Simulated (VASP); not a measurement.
# GaN (F-43m) in VASP: single point with LDA

Aim: the single point of GaN with LDA.

Program: VASP 6.6.1. These are calculated values, not measurements. Logs are shortened: lines on timing, memory, paths and dates and some standing lists are left out, and cuts for length are marked.

### 1 The cell of the first run

It takes space group F-43m (No. 216, cubic). The conventional cell has a = 4.581 Å, b = 4.581 Å, c = 4.581 Å, α = 90.00°, β = 90.00°, γ = 90.00°. Within 2.6 Å of Ga (site symmetry -43m) lie 4 N at 1.98 Å. N (site symmetry -43m) has 4 Ga at 1.98 Å within 2.6 Å.

### 2 Single point, LDA

The input, INCAR:

```
PREC = Accurate
ENCUT = 520
EDIFF = 1E-6
ISMEAR = 0
SIGMA = 0.01
LREAL = False
LASPH = True
NELM = 80
ALGO = Normal
ISIF = 2
LWAVE = False
LCHARG = False
GGA = CA
NBANDS = 16
LUSENCCL = False
```

The input, KPOINTS:

```
regular mesh
0
Gamma
  4 4 4
```

The input, POSCAR:

```
GaN
1.0
    0.0000000000      2.2904498101      2.2904498101
    2.2904498101      0.0000000000      2.2904498101
    2.2904498101      2.2904498101      0.0000000000
Ga N
1 1
Direct
    0.0000000000      0.0000000000      0.0000000000
    0.2500000000      0.2500000000      0.2500000000
```

Potentials or basis: VASP PAW LDA potentials, release 64 (Ga_d, N).

Started as:

```bash
$ cat potpaw_LDA.64/Ga_d/POTCAR potpaw_LDA.64/N/POTCAR > POTCAR
$ mpirun -np 1 vasp_std > vasp.out
```

OUTCAR:

```text
PREC = Accurate
   ENCUT = 520
   EDIFF = 1E-6
   ISMEAR = 0
   LREAL = False
   LASPH = True
   NELM = 80
   ISIF = 2
   GGA = CA

 ion  position               nearest neighbor table
   1  0.000  0.000  0.000-   2 1.98   2 1.98   2 1.98   2 1.98
   2  0.250  0.250  0.250-   1 1.98   1 1.98   1 1.98   1 1.98

  LATTYP: Found a face centered cubic cell.
 ALAT       =     4.5808996202

  Lattice vectors:

 A1 = (   0.0000000000,   2.2904498101,   2.2904498101)
 A2 = (   2.2904498101,   0.0000000000,   2.2904498101)
 A3 = (   2.2904498101,   2.2904498101,   0.0000000000)

Analysis of symmetry for initial positions (statically):
=====================================================================
 Subroutine PRICEL returns:
 Original cell was already a primitive cell.

 Routine SETGRP: Setting up the symmetry group for a
 face centered cubic supercell.

 Subroutine GETGRP returns: Found 24 space group operations
 (whereof 24 operations were pure point group operations)
 out of a pool of 48 trial point group operations.

The static configuration has the point symmetry T_d .

Analysis of symmetry for dynamics (positions and initial velocities):
=====================================================================
 Subroutine PRICEL returns:
 Original cell was already a primitive cell.

 Routine SETGRP: Setting up the symmetry group for a
 face centered cubic supercell.

 Subroutine GETGRP returns: Found 24 space group operations
 (whereof 24 operations were pure point group operations)
 out of a pool of 48 trial point group operations.

The dynamic configuration has the point symmetry T_d .

 Subroutine INISYM returns: Found 24 space group operations
 (whereof 24 operations are pure point group operations),
 and found     1 'primitive' translations

----------------------------------------------------------------------------------------

                                     Primitive cell

  volume of cell :      24.0321

  direct lattice vectors                    reciprocal lattice vectors
     0.000000000  2.290449810  2.290449810    -0.218297733  0.218297733  0.218297733
     2.290449810  0.000000000  2.290449810     0.218297733 -0.218297733  0.218297733
     2.290449810  2.290449810  0.000000000     0.218297733  0.218297733 -0.218297733

  length of vectors
     3.239185185  3.239185185  3.239185185     0.378102764  0.378102764  0.378102764

  position of ions in fractional coordinates (direct lattice)
     0.000000000  0.000000000  0.000000000
     0.250000000  0.250000000  0.250000000

  ion indices of the primitive-cell ions
   primitive index   ion index
                 1           1
                 2           2

----------------------------------------------------------------------------------------

 KPOINTS: regular mesh

Automatic generation of k-mesh.
 Grid dimensions read from file:
 generate k-points for:    4    4    4

 Generating k-lattice:

  Cartesian coordinates                     Fractional coordinates (reciprocal lattice)
    -0.054574433  0.054574433  0.054574433     0.250000000  0.000000000  0.000000000
     0.054574433 -0.054574433  0.054574433     0.000000000  0.250000000  0.000000000
     0.054574433  0.054574433 -0.054574433     0.000000000  0.000000000  0.250000000

  Length of vectors
     0.094525691  0.094525691  0.094525691

  Shift w.r.t. Gamma in fractional coordinates (k-lattice)
     0.000000000  0.000000000  0.000000000

 Subroutine IBZKPT returns following result:
 ===========================================

 Found      8 irreducible k-points:

 Following reciprocal coordinates:
            Coordinates               Weight
  0.000000  0.000000  0.000000      1.000000
  0.250000  0.000000  0.000000      8.000000
  0.500000  0.000000  0.000000      4.000000
  0.250000  0.250000  0.000000      6.000000
  0.500000  0.250000  0.000000     24.000000
 -0.250000  0.250000  0.000000     12.000000
  0.500000  0.500000  0.000000      3.000000
 -0.250000  0.500000  0.250000      6.000000
   k-points           NKPTS =      8   k-points in BZ     NKDIM =      8   number of bands    NBANDS=     16
   number of dos      NEDOS =    301   number of ions     NIONS =      2
   total plane-waves  NPLWV =  13824
   dimension x,y,z NGX =    24 NGY =   24 NGZ =   24
   dimension x,y,z NGXF=    48 NGYF=   48 NGZF=   48
   ions per type =               1   1
   NGX,Y,Z   is equivalent  to a cutoff of  12.32, 12.32, 12.32 a.u.
   NGXF,Y,Z  is equivalent  to a cutoff of  24.64, 24.64, 24.64 a.u.
 SYSTEM =  unknown system
   PREC   = accura    normal or accurate (medium, high low for compatibility)
   ISTART =      0    job   : 0-new  1-cont  2-samecut
   ICHARG =      2    charge: 1-file 2-atom 10-const
   ISPIN  =      1    spin polarized calculation?
   LNONCOLLINEAR =      F non collinear calculations
   LSORBIT =      F    spin-orbit coupling
   LASPH  =      T    aspherical Exc in radial PAW
   ENCUT  =  520.0 eV  38.22 Ry    6.18 a.u.   6.02  6.02  6.02*2*pi/ulx,y,z
   NELM   =     80;   NELMIN=  2; NELMDL= -5     # of ELM steps
   EDIFF  = 0.1E-05   stopping-criterion for ELM
   LREAL  =      F    real-space projection
   EDIFFG = 0.1E-04   stopping-criterion for IOM
   NSW    =      0    number of steps for IOM
   IBRION =     -1    ionic relax: 0-MD 1-quasi-New 2-CG
   NFREE  =      0    steps in history (QN), initial steepest desc. (CG)
   ISIF   =      2    stress and relaxation
   ISYM   =      2    0-nonsym 1-usesym 2-fastsym
   POTIM  = 0.5000    time-step for ionic-motion
   TEBEG  =    0.0;   TEEND  =   0.0 temperature during run
   PSTRESS=    0.0 pullay stress
   NELECT =      18.0000    total number of electrons
   NUPDOWN=      -1.0000    fix difference up-down
   EMIN   =  10.00;   EMAX   =-10.00  energy-range for DOS
   EFERMI =   0.00;   METHOD = LEGACY
   ISMEAR =     0;   SIGMA  =   0.01  broadening in eV -4-tet -1-fermi 0-gaus
   EFERMI_NEDOS =   21; number of points for ismear=-14 and -15
   IALGO  =     38    algorithm
   IMIX   =      4    mixing-type and parameters
     AMIX     =   0.40;   BMIX     =  1.00
     AMIX_MAG =   1.60;   BMIX_MAG =  1.00
  volume/ion in A,a.u.               =      12.02        81.09
  Fermi-wavevector in a.u.,A,eV,Ry     =   1.486740  2.809530 30.074242  2.210394
  Thomas-Fermi vector in A             =   2.599988
   LORBIT       =      0    0 simple, 1 ext, 2 COOP (PROOUT), +10 PAW based schemes
   GGA     = CA    functional components
   LHFCALC =     F    Hartree Fock is set to
   AEXX    =    0.0000 exact exchange contribution
   IVDW    =     0    specifies the selected vdW correction
   LEPSILON=     F    determine dielectric tensor
   LRPA    =     F    only Hartree local field effects (RPA)
 non-spin polarized calculation
 Gauss-broadening in eV      SIGMA  =   0.01
  energy-cutoff  :      520.00
  volume of cell :       24.03
 maximum number of plane-waves:       656
   NGX = 13   NGY = 13   NGZ = 13

 number of electron      17.9999984 magnetization

 Free energy of the ion-electron system (eV)
  ---------------------------------------------------
  ext. energy  EPLUGINS =         0.00000000
  ---------------------------------------------------
  free energy    TOTEN  =       -13.79931703 eV

  energy without entropy =      -13.79931703  energy(sigma->0) =      -13.79931703

 E-fermi :   4.6342     XC(G=0): -11.8539

 val. band max:        4.5563264867   @ k =   0.0000   0.0000   0.0000
 cond. band min:       5.9618664737   @ k =   0.0000   0.0000   0.0000
 fundamental gap:      1.4055399870
 Fermi energy:         4.6342126818

 k-point     1 :       0.0000    0.0000    0.0000
  band No.  band energies     occupation
      1     -10.8527      2.00000
      2      -9.0127      2.00000
      3      -9.0127      2.00000
      4      -9.0127      2.00000
      5      -8.7424      2.00000
      6      -8.7424      2.00000
[... 8 lines left out ...]
     15      22.8227      0.00000
     16      22.8227      0.00000

 k-point     2 :       0.2500    0.0000    0.0000
  band No.  band energies     occupation
      1     -10.4056      2.00000
      2      -8.9604      2.00000
      3      -8.9604      2.00000
      4      -8.7378      2.00000
      5      -8.7378      2.00000
      6      -8.5806      2.00000
[... 8 lines left out ...]
     15      20.9118      0.00000
     16      20.9118      0.00000

 k-point     3 :       0.5000    0.0000    0.0000
  band No.  band energies     occupation
      1     -10.1887      2.00000
      2      -8.9383      2.00000
      3      -8.9383      2.00000
      4      -8.7007      2.00000
      5      -8.7007      2.00000
      6      -7.3148      2.00000
[... 8 lines left out ...]
     15      23.4025      0.00000
     16      23.4025      0.00000

 k-point     4 :       0.2500    0.2500    0.0000
  band No.  band energies     occupation
      1     -10.2906      2.00000
      2      -8.8902      2.00000
      3      -8.8902      2.00000
      4      -8.8558      2.00000
      5      -8.7088      2.00000
      6      -8.4306      2.00000
[... 8 lines left out ...]
     15      25.3787      0.00000
     16      25.8016      0.00000

 k-point     5 :       0.5000    0.2500    0.0000
  band No.  band energies     occupation
      1     -10.1160      2.00000
      2      -8.9114      2.00000
      3      -8.8415      2.00000
      4      -8.7978      2.00000
      5      -8.6950      2.00000
      6      -7.1256      2.00000
[... 8 lines left out ...]
     15      24.9478      0.00000
     16      25.3455      0.00000

 k-point     6 :      -0.2500    0.2500    0.0000
  band No.  band energies     occupation
      1     -10.1588      2.00000
      2      -8.9286      2.00000
      3      -8.8849      2.00000
      4      -8.7544      2.00000
      5      -8.7466      2.00000
      6      -7.5584      2.00000
[... 8 lines left out ...]
     15      21.0839      0.00000
     16      25.1937      0.00000

 k-point     7 :       0.5000    0.5000    0.0000
  band No.  band energies     occupation
      1     -10.0873      2.00000
      2      -8.9363      2.00000
      3      -8.7528      2.00000
      4      -8.7528      2.00000
      5      -8.6751      2.00000
      6      -6.8211      2.00000
[... 8 lines left out ...]
     15      25.3500      0.00000
     16      28.6715      0.00000

 k-point     8 :      -0.2500    0.5000    0.2500
  band No.  band energies     occupation
      1     -10.0772      2.00000
      2      -8.8827      2.00000
      3      -8.8671      2.00000
      4      -8.7338      2.00000
      5      -8.7309      2.00000
      6      -6.5757      2.00000
[... 8 lines left out ...]
     15      23.2584      0.00000
     16      27.0925      0.00000

------------------------ aborting loop because EDIFF is reached ----------------------------------------

  FORCE on cell =-STRESS in cart. coord.  units (eV):
  Direction    XX          YY          ZZ          XY          YZ          ZX
  --------------------------------------------------------------------------------------
  -------------------------------------------------------------------------------------
  Total       -2.0001981     -2.0001981     -2.0001981     -0.0000000     -0.0000000      0.0000000
  in kB     -133.3494592   -133.3494592   -133.3494592     -0.0000000     -0.0000000      0.0000000
  external PRESSURE =    -133.3494592 kB  Pullay stress =       0.0000000 kB

 VOLUME and BASIS-vectors are now :
 -----------------------------------------------------------------------------
  energy-cutoff  :      520.00
  volume of cell :       24.03
      direct lattice vectors                 reciprocal lattice vectors
     0.000000000  2.290449810  2.290449810    -0.218297733  0.218297733  0.218297733
     2.290449810  0.000000000  2.290449810     0.218297733 -0.218297733  0.218297733
     2.290449810  2.290449810  0.000000000     0.218297733  0.218297733 -0.218297733

 POSITION                                       TOTAL-FORCE (eV/Angst)
 -----------------------------------------------------------------------------------
      0.00000      0.00000      0.00000         0.000000      0.000000      0.000000
      1.14522      1.14522      1.14522        -0.000000     -0.000000     -0.000000
 -----------------------------------------------------------------------------------
    total drift:                                0.000001      0.000001      0.000001

  FREE ENERGIE OF THE ION-ELECTRON SYSTEM (eV)
  ---------------------------------------------------
  free  energy   TOTEN  =       -13.7993170279 eV

  energy  without entropy=      -13.7993170279  energy(sigma->0) =      -13.79931703
```

Run time: 14 s. Hardware: 1 × NVIDIA H100 80GB with 1 thread of AMD EPYC 7R13 (Zen 3), shared host; peak memory 1.2 GiB.

What came out:

- Free energy: -13.7993 eV
- Pressure: -13.3 GPa
- Band gap on the k mesh: 1.41 eV, direct

Caveat: the k points lie up to 0.59 Å⁻¹ apart.
